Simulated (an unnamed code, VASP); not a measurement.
# Ga3Ni2: VASP beside the unnamed code, part 2 of 2

Wanted: the spread between two codes on one cell, functional and k mesh.

VASP 6.6.1 and the unnamed code.

So far. Step 2 (unnamed code: single point, PBEsol): The run ends at a pressure of -3.64 GPa, with forces up to 0.85 eV/Å.

The database entry behind the starting cell is an old determination (1947), so it need not match the best structure at ambient conditions.

## (3) VASP: single point, PBEsol

Level of this step: PBEsol, spin-polarised from a ferromagnetic start; plane waves and PAW (Ga_d, Ni) (VASP).

The same cell, functional, mesh and smearing now go to VASP, with its own data sets and cutoff.

Lines of VASP's logs that name or quote its potential files are left out.

Contents of INCAR:

```
SYSTEM = Ga3Ni2
PREC = Accurate
ENCUT = 400
EDIFF = 1E-05
NELM = 100
ISMEAR = 0
SIGMA = 0.05
LREAL = .FALSE.
ALGO = Normal
GGA = PS
NBANDS = 41
ISPIN = 2
MAGMOM = 0 0 0 1 1
LASPH = .TRUE.
LMAXMIX = 4
LORBIT = 11
LWAVE = .FALSE.
LCHARG = .FALSE.
KPAR = 8
```

Contents of POSCAR:

```
Ga3Ni2
1.0
    4.0500000000      0.0000000000      0.0000000000
   -2.0250000000      3.5074028853      0.0000000000
    0.0000000000      0.0000000000      4.8900000000
Ga Ni
3 2
Direct
    0.6666666667      0.3333333333      0.3750000000
    0.3333333333      0.6666666667      0.6250000000
    0.0000000000      0.0000000000      0.0000000000
    0.6666666667      0.3333333333      0.8620000000
    0.3333333333      0.6666666667      0.1380000000
```

Contents of KPOINTS:

```
Automatic mesh
0
Gamma
6 6 4
0 0 0
```

Potentials, in the order of the species: Ga_d and Ni (PBE family, release 64).

Run with:

```bash
> mpirun -np 8 vasp_std
```

Numbers of over 12 decimals in the logs are rounded to 6 here.

What it wrote:

```text
[banner, memory and clock lines left out]
running    8 mpi-ranks, on    1 nodes
 distrk:  each k-point on    1 cores,    8 groups
 distr:  one band on    1 cores,    1 groups

 POSCAR found type information on POSCAR GaNi
 POSCAR found :  2 types and       5 ions
|                                                                             |
|           W    W    AA    RRRRR   N    N  II  N    N   GGGG   !!!           |
|           W    W   A  A   R    R  NN   N  II  NN   N  G    G  !!!           |
|           W    W  A    A  R    R  N N  N  II  N N  N  G       !!!           |
|           W WW W  AAAAAA  RRRRR   N  N N  II  N  N N  G  GGG   !            |
|           WW  WW  A    A  R   R   N   NN  II  N   NN  G    G                |
|           W    W  A    A  R    R  N    N  II  N    N   GGGG   !!!           |
|                                                                             |
|     For optimal performance we recommend to set                             |
|       NCORE = 2 up to number-of-cores-per-socket                            |
|     NCORE specifies how many cores store one orbital (NPAR=cpu/NCORE).      |
|     This setting can greatly improve the performance of VASP for DFT.       |
|     The default, NCORE=1 might be grossly inefficient on modern             |
|     multi-core architectures or massively parallel machines. Do your        |
|     Unfortunately you need to use the default for GW and RPA                |
|     calculations (for HF NCORE is supported but not extensively tested      |
|     yet).                                                                   |
|                                                                             |

|                                                                             |
|               ----> ADVICE to this user running VASP <----                  |
|                                                                             |
|     You enforced a specific xc type in the INCAR file but a different       |
|     [... a line on the potential file left out ...]
|     I HOPE YOU KNOW WHAT YOU ARE DOING!                                     |
|                                                                             |

 LDA part: xc-table for (Slater+PW92), standard interpolation
 POSCAR, INCAR and KPOINTS ok, starting setup
 FFT: planning ... GRIDC
 FFT: planning ... GRID_SOFT
 FFT: planning ... GRID
 WAVECAR not read
 entering main loop
       N       E                     dE             d eps       ncg     rms          rms(c)
DAV:   1     0.397604776410E+03    0.39760E+03   -0.22594E+04  4352   0.229E+03
DAV:   2     0.282978714843E+02   -0.36931E+03   -0.35091E+03  3960   0.473E+02
DAV:   3    -0.251478638929E+02   -0.53446E+02   -0.52411E+02  4379   0.155E+02
DAV:   4    -0.268290782108E+02   -0.16812E+01   -0.16773E+01  4514   0.324E+01
DAV:   5    -0.268706402903E+02   -0.41562E-01   -0.41556E-01  5414   0.472E+00    0.168E+01
DAV:   6    -0.310293314428E+02   -0.41587E+01   -0.36574E+01  4721   0.708E+01    0.220E+01
DAV:   7    -0.246218239695E+02    0.64075E+01   -0.14745E+01  4891   0.526E+01    0.208E+00
DAV:   8    -0.246156596067E+02    0.61644E-02   -0.14600E+00  5084   0.109E+01    0.255E+00
DAV:   9    -0.245561166134E+02    0.59543E-01   -0.38855E-01  4428   0.738E+00    0.487E-01
DAV:  10    -0.245541265177E+02    0.19901E-02   -0.28023E-02  4615   0.172E+00    0.146E-01
DAV:  11    -0.245543242288E+02   -0.19771E-03   -0.35702E-03  5350   0.599E-01    0.103E-01
DAV:  12    -0.245543158712E+02    0.83576E-05   -0.24053E-04  5289   0.343E-01    0.443E-02
DAV:  13    -0.245543226092E+02   -0.67380E-05   -0.62729E-05  4605   0.664E-02
   1 F= -.24554323E+02 E0= -.24553342E+02  d E =-.196062E-02  mag=    -0.0003
```

Parts of OUTCAR (step 3):

```text
ion  position               nearest neighbor table
   1  0.667  0.333  0.375-   4 2.38   4 2.51   5 2.61   5 2.61   5 2.61   2 2.64   2 2.64   2 2.64

  LATTYP: Found a hexagonal cell.
 ALAT       =     4.0500000000
 C/A-ratio  =     1.2074074074

 Subroutine GETGRP returns: Found 12 space group operations
 (whereof 12 operations were pure point group operations)

The static configuration has the point symmetry D_3d.

 Found     24 irreducible k-points:

   k-points           NKPTS =     24   k-points in BZ     NKDIM =     24   number of bands    NBANDS=     41

   dimension x,y,z NGX =    28 NGY =   28 NGZ =   32
   dimension x,y,z NGXF=    56 NGYF=   56 NGZF=   64

   ENCUT  =  400.0 eV  29.40 Ry    5.42 a.u.   6.60  6.60  7.97*2*pi/ulx,y,z

   NELECT =      59.0000    total number of electrons

 k-points in reciprocal lattice and weights: Automatic mesh
   0.00000000  0.00000000  0.00000000       0.007
   0.16666667  0.00000000  0.00000000       0.042
   0.33333333  0.00000000  0.00000000       0.042
   0.50000000  0.00000000  0.00000000       0.021
   0.16666667  0.16666667  0.00000000       0.042
   0.33333333  0.16666667  0.00000000       0.083
   0.33333333  0.33333333  0.00000000       0.014
   0.00000000  0.00000000  0.25000000       0.014
   0.16666667  0.00000000  0.25000000       0.042
[...]
0.33333333  0.16666667  0.50000000       0.083
   0.33333333  0.33333333  0.50000000       0.014

 average (electrostatic) potential at core
       1 -62.5089       2 -62.5089       3 -62.4389       4 -83.6075       5 -83.6075

 E-fermi :   7.6883

 spin component 1
 k-point     1 :       0.0000    0.0000    0.0000
  band No.  band energies     occupation
    ...
     24       5.6024      1.00000
     25       6.0552      1.00000
     26       6.0747      1.00000
     27       6.0747      1.00000
     28       6.6217      1.00000
     29       8.8973      0.00000
     30       8.8973      0.00000
     31      10.5562      0.00000
     32      10.7050      0.00000
     33      10.8674      0.00000
    ...

 k-point     2 :       0.1667    0.0000    0.0000
  band No.  band energies     occupation
    ...
     25       5.9297      1.00000
     26       6.0353      1.00000
     27       6.0951      1.00000
     28       6.5780      1.00000
     29       7.2670      1.00000
     30       7.8593      0.00000
     31       9.6162      0.00000
     32      11.8865      0.00000
     33      12.1053      0.00000
     34      12.2479      0.00000
    ...

 k-point     3 :       0.3333    0.0000    0.0000
  band No.  band energies     occupation
    ...
     26       5.8605      1.00000
     27       6.0644      1.00000
     28       6.2623      1.00000
     29       6.5210      1.00000
     30       6.6785      1.00000
     31       8.9025      0.00000
     32       9.8242      0.00000
     33      11.2394      0.00000
     34      12.6954      0.00000
     35      13.0533      0.00000
    ...

 k-point     4 :       0.5000    0.0000    0.0000
  band No.  band energies     occupation
    ...
     26       5.5152      1.00000
     27       5.9084      1.00000
     28       6.1086      1.00000
     29       6.2289      1.00000
     30       6.2572      1.00000
     31       8.5515      0.00000
     32       8.8505      0.00000
     33      10.6124      0.00000
     34      12.6064      0.00000
     35      13.0075      0.00000
    ...

 k-point     5 :       0.1667    0.1667    0.0000
  band No.  band energies     occupation
    ...
     26       5.9084      1.00000
     27       6.2237      1.00000
     28       6.3813      1.00000
     29       6.5437      1.00000
     30       6.9316      1.00000
     31      10.4108      0.00000
     32      10.4246      0.00000
     33      11.1181      0.00000
     34      11.3475      0.00000
     35      12.8249      0.00000
    ...

 k-point     6 :       0.3333    0.1667    0.0000
  band No.  band energies     occupation
    ...
     26       5.8154      1.00000
     27       5.9775      1.00000
     28       6.0773      1.00000
     29       6.3567      1.00000
     30       6.5982      1.00000
     31       9.1232      0.00000
     32       9.2760      0.00000
     33      10.7334      0.00000
     34      10.8326      0.00000
     35      11.8692      0.00000
    ...

  Total       -1.3004646     -1.3004646     -2.4186295      0.0000000     -0.0000000      0.0000000
  in kB      -29.9957389    -29.9957389    -55.7866643      0.0000000     -0.0000000      0.0000000
  external PRESSURE =     -38.5927140 kB  Pullay stress =       0.0000000 kB

  energy-cutoff  :      400.00
  volume of cell :       69.46
      direct lattice vectors                 reciprocal lattice vectors
     4.050000000  0.000000000  0.000000000     0.246913580  0.142555622  0.000000000
    -2.025000000  3.507402885  0.000000000     0.000000000  0.285111244  0.000000000
     0.000000000  0.000000000  4.890000000     0.000000000  0.000000000  0.204498978

 POSITION                                       TOTAL-FORCE (eV/Angst)
 -----------------------------------------------------------------------------------
      2.02500      1.16913      1.83375        -0.000000      0.000000     -0.853251
     -0.00000      2.33827      3.05625        -0.000000      0.000000      0.853251
      0.00000      0.00000      0.00000         0.000000      0.000000     -0.000000
      2.02500      1.16913      4.21518        -0.000000     -0.000000      0.207523
     -0.00000      2.33827      0.67482         0.000000      0.000000     -0.207523
 -----------------------------------------------------------------------------------
    total drift:                                0.000000     -0.000000     -0.000000

  FREE ENERGIE OF THE ION-ELECTRON SYSTEM (eV)
  ---------------------------------------------------
  free  energy   TOTEN  =       -24.5543226092 eV

  energy  without entropy=      -24.5523619933  energy(sigma->0) =      -24.55334230

 total charge
# of ion       s       p       d       tot
------------------------------------------
    1        0.875   0.806  10.002  11.682
    2        0.875   0.806  10.002  11.682
    3        0.899   0.813  10.020  11.732
    4        0.461   0.524   8.450   9.435
    5        0.461   0.524   8.450   9.435
--------------------------------------------------
tot          3.571   3.472  46.923  53.966

 magnetization (x)
# of ion       s       p       d       tot
------------------------------------------
    1       -0.000  -0.000   0.000  -0.000
    2       -0.000  -0.000   0.000  -0.000
    3        0.000   0.000   0.000   0.000
    4        0.000   0.000  -0.000  -0.000
    5        0.000   0.000  -0.000  -0.000
--------------------------------------------------
tot          0.000   0.000  -0.000  -0.000

[... 6 further parts left out ...]
```

The run ends at a pressure of -3.86 GPa, with forces up to 0.85 eV/Å.

## (4) Differences

Known differences besides the PAW data sets themselves: the data sets hold 75 valence electrons in the unnamed code (default PAW (the set named soft_2) files) and 59 in VASP; the cutoff is 420 eV in the unnamed code and 400 eV in VASP; the unnamed code makes its cores anew for this functional, VASP keeps those of its PBE data sets. Total energies have different zeros and are not compared.

Both answers:

| quantity | unnamed code | VASP | difference |
| --- | --- | --- | --- |
| pressure (GPa) | -3.64 | -3.86 | +0.22 |

Forces (eV/Å; atoms numbered as in POSCAR):

| atom | unnamed code x, y, z | VASP x, y, z |
| --- | --- | --- |
| Ga1 | 0.000, 0.000, -0.851 | 0.000, 0.000, -0.853 |
| Ga2 | 0.000, 0.000, 0.851 | 0.000, 0.000, 0.853 |
| Ga3 | 0.000, 0.000, 0.000 | 0.000, 0.000, 0.000 |
| Ni4 | 0.000, 0.000, 0.209 | 0.000, 0.000, 0.208 |
| Ni5 | 0.000, 0.000, -0.209 | 0.000, 0.000, -0.208 |

The forces differ by 1.0 meV/Å r.m.s., which is 0.3 % of the r.m.s. force of 0.32 eV/Å (both taken over all components). The unnamed code's pressure holds a Pulay correction of 0.06 GPa; VASP's holds none.

## (5) What moves the difference

An all-electron run, which needs no data sets, serves as referee.

| run | r.m.s. force difference (% of the r.m.s. force) |
| --- | --- |
| as above | 0.30 |
| unnamed code's all-electron LAPW method | 0.43 |

The further unnamed-code run took 47 s on 2 threads of Intel Xeon 6975P-C (Granite Rapids), shared host.

## (6) Summary of results

```yaml
r_m_s_force_difference_single_point_pbesol: 0.30 % of the r.m.s. force
```

**Reading.** The r.m.s. force difference is 0.30 % of the r.m.s. force (single point, PBEsol), within the 3 % picked in this series as the mark of a large difference. For single point, PBEsol: no further run halves the r.m.s. force difference; only the unnamed code's side was varied. The all-electron run, which needs no data set, lies 0.43 % of the r.m.s. force from VASP, against 0.30 for the unnamed code's PAW result. Differences of this kind measure data sets and numerical settings, not the functional's error against experiment.

[Lines on the potential files, build, host, timing and source positions are cut from VASP's logs without a mark.]

[Logs are printed without paths, hosts, clocks, repeated set-up lines and the standing remarks that a program may print on its own settings, such as how far it seeks lower states.]

[Hosts, paths, dates, database ids (printed as entryN), source tags and the programs' standing remarks are cut or masked in the printed files.]
